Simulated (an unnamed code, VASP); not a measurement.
# Cross-check of Ge (Germanium) between VASP and the unnamed code

Aim: how closely do two programs agree when they are given the same cell, functional and k mesh? The cell is taken from a series of runs on this material, whose earlier steps may have relaxed, scaled, displaced or heated it; both programs get it as it stands.

Main program and level: unnamed code; plane waves, with VASP 6.6.1 beside it; r2SCAN, spin-orbit coupling.

### 1. Starting point

Symmetry: R-3m, No. 166, trigonal system. Conventional cell: a = 3.990 Å, b = 3.990 Å, c = 9.840 Å, α = 90.00°, β = 90.00°, γ = 120.00°. Nearest to Ge lie 4 Ge at 2.45 Å.

### 2. The unnamed code: single point, r2SCAN, spin-orbit coupling, pair 1

The unnamed code runs on its PAW fully relativistic soft_1 files.

With cell and atoms fixed, the geometry can't cause a difference; cores, projectors, grids and the points listed under the comparison can.

Input file input.yaml:

```yaml
crystal:
  lattice:
    - [0.0126956037, 2.8341728865, 2.8341728865]
    - [2.8341728865, 0.0126956037, 2.8341728865]
    - [2.8341728865, 2.8341728865, 0.0126956037]
  atoms:
    - { symbol: Ge, position: [0.5002781976, 0.5002781976, 0.5002781976] }
    - { symbol: Ge, position: [0.7497218024, 0.7497218024, 0.7497218024] }
kpoints:
  mp_grid: { grid: [8, 8, 8] }
hamiltonian:
  xc: r2scan
  pseudopotentials: { kind: paw_fr, paw: { folder: soft_1 } }
scf:
  occupations: { method: gaussian, width: 0.01 }
  n_extra_bands: 16
output:
  eigenvalues: true
  eigenstates:
    kpoints:
      - [0.0, 0.0, 0.0]
      - [1.6165e-05, 0.003608581, 0.003608581]
      - [0.003608581, 1.6165e-05, 0.003608581]
      - [0.003608581, 0.003608581, 1.6165e-05]
      - [0.002563082, 0.002563082, 0.005103304]
      - [-0.002540222, 0.002540222, 0.0]
      - [0.002563082, 0.005103304, 0.002563082]
      - [-0.002540222, 0.0, 0.002540222]
      - [0.005103304, 0.002563082, 0.002563082]
      - [0.0, -0.002540222, 0.002540222]
      - [0.004176163, 0.004176163, 0.004176163]
      - [9.333e-06, 9.333e-06, 0.004157498]
      - [9.333e-06, 0.004157498, 9.333e-06]
      - [0.004157498, 9.333e-06, 9.333e-06]
      - [-1.6165e-05, -0.003608581, -0.003608581]
      - [-0.003608581, -1.6165e-05, -0.003608581]
      - [-0.003608581, -0.003608581, -1.6165e-05]
      - [-0.002563082, -0.002563082, -0.005103304]
      - [0.002540222, -0.002540222, 0.0]
      - [-0.002563082, -0.005103304, -0.002563082]
      - [0.002540222, 0.0, -0.002540222]
      - [-0.005103304, -0.002563082, -0.002563082]
      - [0.0, 0.002540222, -0.002540222]
      - [-0.004176163, -0.004176163, -0.004176163]
      - [-9.333e-06, -9.333e-06, -0.004157498]
      - [-9.333e-06, -0.004157498, -9.333e-06]
      - [-0.004157498, -9.333e-06, -9.333e-06]
      - [6.0617e-05, 0.013532179, 0.013532179]
      - [0.013532179, 6.0617e-05, 0.013532179]
      - [0.013532179, 0.013532179, 6.0617e-05]
      - [0.009611558, 0.009611558, 0.019137391]
      - [-0.009525833, 0.009525833, 0.0]
      - [0.009611558, 0.019137391, 0.009611558]
      - [-0.009525833, 0.0, 0.009525833]
      - [0.019137391, 0.009611558, 0.009611558]
      - [0.0, -0.009525833, 0.009525833]
      - [0.015660611, 0.015660611, 0.015660611]
      - [3.4997e-05, 3.4997e-05, 0.015590617]
      - [3.4997e-05, 0.015590617, 3.4997e-05]
      - [0.015590617, 3.4997e-05, 3.4997e-05]
      - [-6.0617e-05, -0.013532179, -0.013532179]
      - [-0.013532179, -6.0617e-05, -0.013532179]
      - [-0.013532179, -0.013532179, -6.0617e-05]
      - [-0.009611558, -0.009611558, -0.019137391]
      - [0.009525833, -0.009525833, 0.0]
      - [-0.009611558, -0.019137391, -0.009611558]
      - [0.009525833, 0.0, -0.009525833]
      - [-0.019137391, -0.009611558, -0.009611558]
      - [0.0, 0.009525833, -0.009525833]
      - [-0.015660611, -0.015660611, -0.015660611]
      - [-3.4997e-05, -3.4997e-05, -0.015590617]
      - [-3.4997e-05, -0.015590617, -3.4997e-05]
      - [-0.015590617, -3.4997e-05, -3.4997e-05]
      - [0.0, 0.5, 0.0]
      - [1.6165e-05, 0.503608581, 0.003608581]
      - [0.003608581, 0.500016165, 0.003608581]
      - [0.003608581, 0.503608581, 1.6165e-05]
      - [0.002563082, 0.502563082, 0.005103304]
      - [-0.002540222, 0.502540222, 0.0]
      - [0.002563082, 0.505103304, 0.002563082]
      - [-0.002540222, 0.5, 0.002540222]
      - [0.005103304, 0.502563082, 0.002563082]
      - [0.0, 0.497459778, 0.002540222]
      - [0.004176163, 0.504176163, 0.004176163]
      - [9.333e-06, 0.500009333, 0.004157498]
      - [9.333e-06, 0.504157498, 9.333e-06]
      - [0.004157498, 0.500009333, 9.333e-06]
      - [-1.6165e-05, 0.496391419, -0.003608581]
      - [-0.003608581, 0.499983835, -0.003608581]
      - [-0.003608581, 0.496391419, -1.6165e-05]
      - [-0.002563082, 0.497436918, -0.005103304]
      - [0.002540222, 0.497459778, 0.0]
      - [-0.002563082, 0.494896696, -0.002563082]
      - [0.002540222, 0.5, -0.002540222]
      - [-0.005103304, 0.497436918, -0.002563082]
      - [0.0, 0.502540222, -0.002540222]
      - [-0.004176163, 0.495823837, -0.004176163]
      - [-9.333e-06, 0.499990667, -0.004157498]
      - [-9.333e-06, 0.495842502, -9.333e-06]
      - [-0.004157498, 0.499990667, -9.333e-06]
      - [6.0617e-05, 0.513532179, 0.013532179]
      - [0.013532179, 0.500060617, 0.013532179]
      - [0.013532179, 0.513532179, 6.0617e-05]
      - [0.009611558, 0.509611558, 0.019137391]
      - [-0.009525833, 0.509525833, 0.0]
      - [0.009611558, 0.519137391, 0.009611558]
      - [-0.009525833, 0.5, 0.009525833]
      - [0.019137391, 0.509611558, 0.009611558]
      - [0.0, 0.490474167, 0.009525833]
      - [0.015660611, 0.515660611, 0.015660611]
      - [3.4997e-05, 0.500034997, 0.015590617]
      - [3.4997e-05, 0.515590617, 3.4997e-05]
      - [0.015590617, 0.500034997, 3.4997e-05]
      - [-6.0617e-05, 0.486467821, -0.013532179]
      - [-0.013532179, 0.499939383, -0.013532179]
      - [-0.013532179, 0.486467821, -6.0617e-05]
      - [-0.009611558, 0.490388442, -0.019137391]
      - [0.009525833, 0.490474167, 0.0]
      - [-0.009611558, 0.480862609, -0.009611558]
      - [0.009525833, 0.5, -0.009525833]
      - [-0.019137391, 0.490388442, -0.009611558]
      - [0.0, 0.509525833, -0.009525833]
      - [-0.015660611, 0.484339389, -0.015660611]
      - [-3.4997e-05, 0.499965003, -0.015590617]
      - [-3.4997e-05, 0.484409383, -3.4997e-05]
      - [-0.015590617, 0.499965003, -3.4997e-05]
      - [0.5, 0.5, 0.5]
      - [0.500016165, 0.503608581, 0.503608581]
      - [0.503608581, 0.500016165, 0.503608581]
      - [0.503608581, 0.503608581, 0.500016165]
      - [0.502563082, 0.502563082, 0.505103304]
      - [0.497459778, 0.502540222, 0.5]
      - [0.502563082, 0.505103304, 0.502563082]
      - [0.497459778, 0.5, 0.502540222]
      - [0.505103304, 0.502563082, 0.502563082]
      - [0.5, 0.497459778, 0.502540222]
      - [0.504176163, 0.504176163, 0.504176163]
      - [0.500009333, 0.500009333, 0.504157498]
      - [0.500009333, 0.504157498, 0.500009333]
      - [0.504157498, 0.500009333, 0.500009333]
      - [0.499983835, 0.496391419, 0.496391419]
      - [0.496391419, 0.499983835, 0.496391419]
      - [0.496391419, 0.496391419, 0.499983835]
      - [0.497436918, 0.497436918, 0.494896696]
      - [0.502540222, 0.497459778, 0.5]
      - [0.497436918, 0.494896696, 0.497436918]
      - [0.502540222, 0.5, 0.497459778]
      - [0.494896696, 0.497436918, 0.497436918]
      - [0.5, 0.502540222, 0.497459778]
      - [0.495823837, 0.495823837, 0.495823837]
      - [0.499990667, 0.499990667, 0.495842502]
      - [0.499990667, 0.495842502, 0.499990667]
      - [0.495842502, 0.499990667, 0.499990667]
      - [0.500060617, 0.513532179, 0.513532179]
      - [0.513532179, 0.500060617, 0.513532179]
      - [0.513532179, 0.513532179, 0.500060617]
      - [0.509611558, 0.509611558, 0.519137391]
      - [0.490474167, 0.509525833, 0.5]
      - [0.509611558, 0.519137391, 0.509611558]
      - [0.490474167, 0.5, 0.509525833]
      - [0.519137391, 0.509611558, 0.509611558]
      - [0.5, 0.490474167, 0.509525833]
      - [0.515660611, 0.515660611, 0.515660611]
      - [0.500034997, 0.500034997, 0.515590617]
      - [0.500034997, 0.515590617, 0.500034997]
      - [0.515590617, 0.500034997, 0.500034997]
      - [0.499939383, 0.486467821, 0.486467821]
      - [0.486467821, 0.499939383, 0.486467821]
      - [0.486467821, 0.486467821, 0.499939383]
      - [0.490388442, 0.490388442, 0.480862609]
      - [0.509525833, 0.490474167, 0.5]
      - [0.490388442, 0.480862609, 0.490388442]
      - [0.509525833, 0.5, 0.490474167]
      - [0.480862609, 0.490388442, 0.490388442]
      - [0.5, 0.509525833, 0.490474167]
      - [0.484339389, 0.484339389, 0.484339389]
      - [0.499965003, 0.499965003, 0.484409383]
      - [0.499965003, 0.484409383, 0.499965003]
      - [0.484409383, 0.499965003, 0.499965003]
      - [-8.5454e-05, 0.402983047, 0.402983047]
      - [-6.9289e-05, 0.406591628, 0.406591628]
      - [0.003523127, 0.402999211, 0.406591628]
      - [0.003523127, 0.406591628, 0.402999211]
      - [0.002477628, 0.405546129, 0.408086351]
      - [-0.002625676, 0.405523269, 0.402983047]
      - [0.002477628, 0.408086351, 0.405546129]
      - [-0.002625676, 0.402983047, 0.405523269]
      - [0.00501785, 0.405546129, 0.405546129]
      - [-8.5454e-05, 0.400442825, 0.405523269]
      - [0.004090709, 0.40715921, 0.40715921]
      - [-7.6121e-05, 0.402992379, 0.407140544]
      - [-7.6121e-05, 0.407140544, 0.402992379]
      - [0.004072044, 0.402992379, 0.402992379]
      - [-0.000101618, 0.399374466, 0.399374466]
      - [-0.003694035, 0.402966882, 0.399374466]
      - [-0.003694035, 0.399374466, 0.402966882]
      - [-0.002648536, 0.400419964, 0.397879742]
      - [0.002454768, 0.400442825, 0.402983047]
      - [-0.002648536, 0.397879742, 0.400419964]
      - [0.002454768, 0.402983047, 0.400442825]
      - [-0.005188758, 0.400419964, 0.400419964]
      - [-8.5454e-05, 0.405523269, 0.400442825]
      - [-0.004261617, 0.398806884, 0.398806884]
      - [-9.4786e-05, 0.402973714, 0.398825549]
      - [-9.4786e-05, 0.398825549, 0.402973714]
      - [-0.004242952, 0.402973714, 0.402973714]
      - [-2.4837e-05, 0.416515225, 0.416515225]
      - [0.013446725, 0.403043664, 0.416515225]
      - [0.013446725, 0.416515225, 0.403043664]
      - [0.009526104, 0.412594605, 0.422120437]
      - [-0.009611286, 0.412508879, 0.402983047]
      - [0.009526104, 0.422120437, 0.412594605]
      - [-0.009611286, 0.402983047, 0.412508879]
      - [0.019051937, 0.412594605, 0.412594605]
      - [-8.5454e-05, 0.393457214, 0.412508879]
      - [0.015575158, 0.418643658, 0.418643658]
      - [-5.0456e-05, 0.403018044, 0.418573663]
      - [-5.0456e-05, 0.418573663, 0.403018044]
      - [0.015505163, 0.403018044, 0.403018044]
      - [-0.000146071, 0.389450868, 0.389450868]
      - [-0.013617632, 0.40292243, 0.389450868]
      - [-0.013617632, 0.389450868, 0.40292243]
      - [-0.009697012, 0.393371489, 0.383845656]
      - [0.009440379, 0.393457214, 0.402983047]
      - [-0.009697012, 0.383845656, 0.393371489]
      - [0.009440379, 0.402983047, 0.393457214]
      - [-0.019222844, 0.393371489, 0.393371489]
      - [-8.5454e-05, 0.412508879, 0.393457214]
      - [-0.015746065, 0.387322435, 0.387322435]
      - [-0.000120451, 0.402948049, 0.38739243]
      - [-0.000120451, 0.38739243, 0.402948049]
      - [-0.015676071, 0.402948049, 0.402948049]
      - [0.0, 0.0, 0.0]
      - [1.6165e-05, 0.003608581, 0.003608581]
      - [0.003608581, 1.6165e-05, 0.003608581]
      - [0.003608581, 0.003608581, 1.6165e-05]
      - [0.002563082, 0.002563082, 0.005103304]
      - [-0.002540222, 0.002540222, 0.0]
      - [0.002563082, 0.005103304, 0.002563082]
      - [-0.002540222, 0.0, 0.002540222]
      - [0.005103304, 0.002563082, 0.002563082]
      - [0.0, -0.002540222, 0.002540222]
      - [0.004176163, 0.004176163, 0.004176163]
      - [9.333e-06, 9.333e-06, 0.004157498]
      - [9.333e-06, 0.004157498, 9.333e-06]
      - [0.004157498, 9.333e-06, 9.333e-06]
      - [-1.6165e-05, -0.003608581, -0.003608581]
      - [-0.003608581, -1.6165e-05, -0.003608581]
      - [-0.003608581, -0.003608581, -1.6165e-05]
      - [-0.002563082, -0.002563082, -0.005103304]
      - [0.002540222, -0.002540222, 0.0]
      - [-0.002563082, -0.005103304, -0.002563082]
      - [0.002540222, 0.0, -0.002540222]
      - [-0.005103304, -0.002563082, -0.002563082]
      - [0.0, 0.002540222, -0.002540222]
      - [-0.004176163, -0.004176163, -0.004176163]
      - [-9.333e-06, -9.333e-06, -0.004157498]
      - [-9.333e-06, -0.004157498, -9.333e-06]
      - [-0.004157498, -9.333e-06, -9.333e-06]
      - [6.0617e-05, 0.013532179, 0.013532179]
      - [0.013532179, 6.0617e-05, 0.013532179]
      - [0.013532179, 0.013532179, 6.0617e-05]
      - [0.009611558, 0.009611558, 0.019137391]
      - [-0.009525833, 0.009525833, 0.0]
      - [0.009611558, 0.019137391, 0.009611558]
      - [-0.009525833, 0.0, 0.009525833]
      - [0.019137391, 0.009611558, 0.009611558]
      - [0.0, -0.009525833, 0.009525833]
      - [0.015660611, 0.015660611, 0.015660611]
      - [3.4997e-05, 3.4997e-05, 0.015590617]
      - [3.4997e-05, 0.015590617, 3.4997e-05]
      - [0.015590617, 3.4997e-05, 3.4997e-05]
      - [-6.0617e-05, -0.013532179, -0.013532179]
      - [-0.013532179, -6.0617e-05, -0.013532179]
      - [-0.013532179, -0.013532179, -6.0617e-05]
      - [-0.009611558, -0.009611558, -0.019137391]
      - [0.009525833, -0.009525833, 0.0]
      - [-0.009611558, -0.019137391, -0.009611558]
      - [0.009525833, 0.0, -0.009525833]
      - [-0.019137391, -0.009611558, -0.009611558]
      - [0.0, 0.009525833, -0.009525833]
      - [-0.015660611, -0.015660611, -0.015660611]
      - [-3.4997e-05, -3.4997e-05, -0.015590617]
      - [-3.4997e-05, -0.015590617, -3.4997e-05]
      - [-0.015590617, -3.4997e-05, -3.4997e-05]
magnetization:
  noncollinear: true
  spin_orbit: true
checkpoint:
  read: start.run
  write: ck
  compress: false
  write_wavefunctions: false
  write_every: 100000
```

On the command line:

```sh
dft run input.yaml --threads 4 --pin off --max-ram 9216MiB --backend cpu --events-out ev --progress --plain --runs-dir out
```

Numbers of over 12 decimals in the logs are rounded to 6 here.

The program printed:

```text
scf.n_extra_bands = 16 over 28 filled bands (N_el = 28.0): the run solves 44 bands
Engine: dft, x86_64-unknown-linux-gnu
Pseudopotentials: kind: paw_fr
Pseudopotential: Ge, paw, valence charge 14, recommended cutoff 500 eV (meta_gga), soft_1/Ge.paw
Functional definition: r2SCAN
  parameter k0 = 0.174
  parameter k1 = 0.065
  parameter a1 = 4.9479
  exchange = r2scan_x(k0 = k0, k1 = k1, a1 = a1)
  correlation = r2scan_c
non-collinear run that drives no moment, with spin-orbit: no starting moment large enough to seed its density (crystal.atoms[].spin), no starting occupations that ask for one, no magnetisation constraint and no magnetic field, so the semilocal B_xc is pinned to zero
Crystal: 2 atoms, lattice volume = 45.225 Å³
Basis set: ecut = 500 eV, 1145 PW (Γ), exchange–correlation on 120×120×120 points (64 copies of the dense FFT grid, shifted against one another)
Bands: 44, of which v1, the nominal top of the filled ones, is band 28 counted from 1 (27 counted from 0)
Symmetry: 12 space group operations + 12 with time reversal
Magnetic group: BNS 166.98 (UNI 1328), of the structure as read, at distance tolerance 3.6e-5 Å
k-points: 65 of 512
Projection manifold: j_resolved (fully-relativistic pseudo-atomic orbitals)
Non-local potential: Ge, projectors of the file, resolved by j, l = 0: 2, l = 1: 4, l = 2: 6, l = 3: 2
PAW form: soft (Blöchl's): semilocal exchange-correlation on the pseudo side does not see the compensation charge
PAW frozen core: Ge, regenerated for the run's functional (the file was generated under x = pbe(κ = 0.804, μ = 0.219515), c = pbe(β = 0.066725))
PAW one-centre angular grid: Ge, 590 points (default); XC on 261 of its mesh's 2687 points in the sphere
Initial density: read from a saved state, or passed on in memory by an earlier SCF of this step, an earlier step, the calling program or the single point that the run made first
Initial wavefunctions: pseudopotential atomic-orbital guess
Functional: x = r2scan, c = r2scan; τ floored in thin density (d = 2e-4 eV/Å³)
iter 1 solved again at ethr=3.54e-7 eV; its pass at ethr=3.10e-3 eV (dr2=9.92e-5 eV) is discarded
SCF iter   1: F=—  HF=-8600.355464 eV  |F-HF|=—  |Δ(HF+E_count)|=         —  Δρ=1.03e-6  dr2=1.72e-10  dr2_τ=8.63e-13  dr2_m=0.00e0 (ungated)  ethr=3.54e-7  |M|=0.00e0 ∫|m|=0.00e0 μB  |m|>n=0.0e0 m-floor=0.0e0 τ_xc=0.0e0  β_m=0.30  ⟨swp⟩=4.7  Hψ=11183  notcnv=0  defer=6
eigensolver tolerance schedule: the retry pair's looser diagonalisation over-reported the residual by 577674.37 of it (diagonalisation noise at an unbounded share of the residual, at the tolerance the schedule requests for it); recorded, not acted on — ethr = c·dr2/N_el stays at c = 1.0e-1
preconditioner: auto → none  [insulator: Δε(μ)=0.330 eV  Ē_g=27.722 eV  σ=0.010 eV  W_gap=1.00  n_scr=14 (ndim 8)  ℏωp=29.2 eV  f_vac=0.072  D(μ)=0.00/eV (n_scr^D=0)  ε∞_Penn≈2.1]
SCF iter   2: F=-8600.355464 eV  HF=-8600.355464 eV  |F-HF|=7.28e-12  |Δ(HF+E_count)|=   1.42e-7  Δρ=5.40e-7  dr2=4.19e-11  dr2_τ=6.19e-13  dr2_m=0.00e0 (ungated)  ethr=1.00e-12  |M|=0.00e0 ∫|m|=0.00e0 μB  |m|>n=0.0e0 m-floor=0.0e0 τ_xc=0.0e0  ⟨swp⟩=6.0  Hψ=5337  notcnv=0
SCF 1 converged in 2 iterations: F = -8600.355464 eV  dr2 = 4.19e-11
  greatest PAW one-centre occupation: 0.997 electrons in one spin orbital (limit 2), on the Ge atom at site 0 (counted from 0), in its partial waves of l = 2
NSCF: frozen V_eff on 265 k-points
SCF converged after 2 iterations
Magnetization: |M| = 0.0000 μB,  M = (+0.0000, +0.0000, +0.0000) μB
Absolute magnetization: 0.0000 μB (∫|m|)
  site 0: m = (+0.0000, +0.0000, +0.0000) μB, |m| = 0.0000 μB  (R = 1.01 Å)
  site 1: m = (+0.0000, +0.0000, +0.0000) μB, |m| = 0.0000 μB  (R = 1.01 Å)
Free energy (F): -8600.355464 eV
Harris-Foulkes:  -8600.355464 eV  (|F-HF|=7.28e-12)
Internal energy: -8600.355464 eV  (E = F + TS)
E sigma→0 (E₀):  -8600.355464 eV
Fermi energy:    8.641868 eV
--- Per-component energies (eV) ---
  E_band       = -318.436949
  E_kinetic    = 185.147022
  E_local      = -4500.955497  (includes V_loc(G=0)·N_el)
  E_nonlocal   = 437.292464
  E_hartree    = 2148.137833
  E_xc         = -131.839969
  E_vxc        = -136.789564  (∫ρ·V_xc dr)
  E_paw        = -4047.814898  (= ΣΔE_a)
  E_vpaw       = -606.563666  (= ΣTr[D̂ρ^β])
  E_aug_tail   = -0.000009  (compensation charges beyond the density's cutoff)
  E_vtau       = 7.156426  (kinetic-family band-sum trace: ∫τ·v_τ [+ j·A + Jᵃ·Aᵃ] dr)
  E_ewald      = -2688.182576
  E_core_change = -2.139835  (= ΣΔE_core)
  E_smearing   = -0.000000  (= −TS)
  E_closure    = 0.000000  (closes the sum)
  Σ components = -8600.355464   (vs F -8600.355464, Δ=0.00e0)
--- Band table (eV; the first three rows and the last of 65) ---
  k-point 0: bands = [... 24 lower, 8.4398, 8.4398, 8.4769, 8.4769, 8.8157, 8.8157, 10.9461, 10.9461, ... 12 higher]
  k-point 1: bands = [... 24 lower, 7.9041, 7.9041, 8.0964, 8.0964, 9.6809, 9.6809, 11.4810, 11.4810, ... 12 higher]
  k-point 2: bands = [... 24 lower, 7.3260, 7.3260, 7.5130, 7.5130, 9.3031, 9.3031, 12.1595, 12.1595, ... 12 higher]
  k-point 64: bands = [... 24 lower, 6.8219, 6.8219, 7.0049, 7.0049, 8.9073, 8.9073, 12.3516, 12.3516, ... 12 higher]
```

Run time: 34 s. Hardware: 4 threads of Intel Xeon at 2.70GHz, shared host; peak memory 0.97 GiB.

[end of part 1 of 3]

[Lines on the potential files, build, host, timing and source positions are cut from VASP's logs without a mark.]

[Logs are printed without paths, hosts, clocks, repeated set-up lines and the standing remarks that a program may print on its own settings, such as how far it seeks lower states.]

[Hosts, paths, dates, database ids (printed as entryN), source tags and the programs' standing remarks are cut or masked in the printed files.]

[VASP runs that did not converge can be left out without a line of their own.]
